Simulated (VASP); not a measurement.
Crystal: CeNiAsO.

```
Ce As Ni O
1.0
     4.01454    0.00000    0.00000
     0.00000    4.01454    0.00000
     0.00000    0.00000    7.90723
Ce As Ni O
2 2 2 2
Cartesian
  2.0073 0.0000 1.2236
  0.0000 2.0073 6.6837
  2.0073 0.0000 5.1289
  0.0000 2.0073 2.7783
  2.0073 2.0073 3.9536
  0.0000 0.0000 3.9536
  2.0073 2.0073 0.0000
  0.0000 0.0000 0.0000
```

The cell is a database's computed one.

* Program: VASP 6.6.1
* Task: relaxation of cell and atoms
* Functional: PBE
* Potentials or basis: VASP PAW PBE potentials, release 64 (Ce, As, Ni, O)
* Cutoff: 900 eV
* k mesh: 5 × 5 × 3
* Occupations: fermi-dirac, width 0.05 eV
* Spin: collinear spin, ferromagnetic start
* Starting moments: [1.0, 1.0, 0.0, 0.0, 1.0, 1.0, 0.0, 0.0] μB

At the start: pressure 1.2 GPa; volume 15.93 Å³/atom.

Task: Where does the relaxation end?

Result: Over 28 steps the energy falls by 3.4 meV/atom and the volume is 16.03 Å³/atom (+0.6 %); space group P4/nmm (No. 129, to 0.05 Å); moment 0.00 μB per cell.

The path:
```csv
step,energy change (eV),largest force (eV/Å),pressure (GPa),volume (Å³)
1,0.0000,0.4691,1.25,127.44
2,-0.0125,0.2268,-1.40,129.73
3,-0.0144,0.1959,-0.79,129.11
4,-0.0241,0.0758,-0.29,128.61
5,-0.0251,0.0978,0.03,128.36
6,-0.0251,0.0868,-0.05,128.38
7,-0.0264,0.0341,-0.04,128.24
8,-0.0269,0.0058,0.00,128.13
9,-0.0264,0.0869,0.07,127.91
10,-0.0269,0.0252,0.05,128.07
11,-0.0271,0.0161,0.00,128.16
12,-0.0272,0.0142,0.01,128.20
13,-0.0272,0.0045,-0.04,128.28
14,-0.0272,0.0084,0.05,128.26
15,-0.0272,0.0059,-0.03,128.28
16,-0.0272,0.0069,-0.02,128.27
17,-0.0272,0.0062,0.02,128.26
18,-0.0272,0.0048,-0.08,128.34
19,-0.0272,0.0064,-0.06,128.29
20,-0.0272,0.0073,-0.07,128.28
21,-0.0272,0.0083,-0.11,128.27
22,-0.0272,0.0080,-0.06,128.27
23,-0.0272,0.0114,0.05,128.27
24,-0.0272,0.0075,-0.05,128.27
25,-0.0272,0.0085,-0.02,128.27
26,-0.0272,0.0077,-0.05,128.27
27,-0.0272,0.0079,-0.03,128.27
28,-0.0273,0.0042,-0.01,128.25
```

Final structure:
```xyz
8
Lattice="4.0039 0.0000 0.0000 0.0000 4.0039 0.0000 0.0000 0.0000 8.0003" Properties=species:S:1:pos:R:3 pbc="T T T"
Ce    2.0019    0.0000    1.2229
Ce    0.0000    2.0019    6.7775
As    2.0019    4.0039    5.2369
As    0.0000    2.0019    2.7635
Ni    2.0019    2.0019    4.0002
Ni    4.0039    0.0000    4.0002
O     2.0019    2.0019    8.0003
O     4.0039    0.0000    8.0003
```

Caveat: the magnetic or orbital state may not be the lowest; without U or exact exchange the f levels are misplaced, which can close gaps and shift moments and volumes.

Timing: the PBE cell relaxation behind this (8 atoms in its input) needed 70 min of wall time on one MPI rank of Intel Xeon Platinum 8488C (Sapphire Rapids). Command: `mpirun -np 1 vasp_std > vasp.out`. The host was shared with other jobs, which can slow a run.
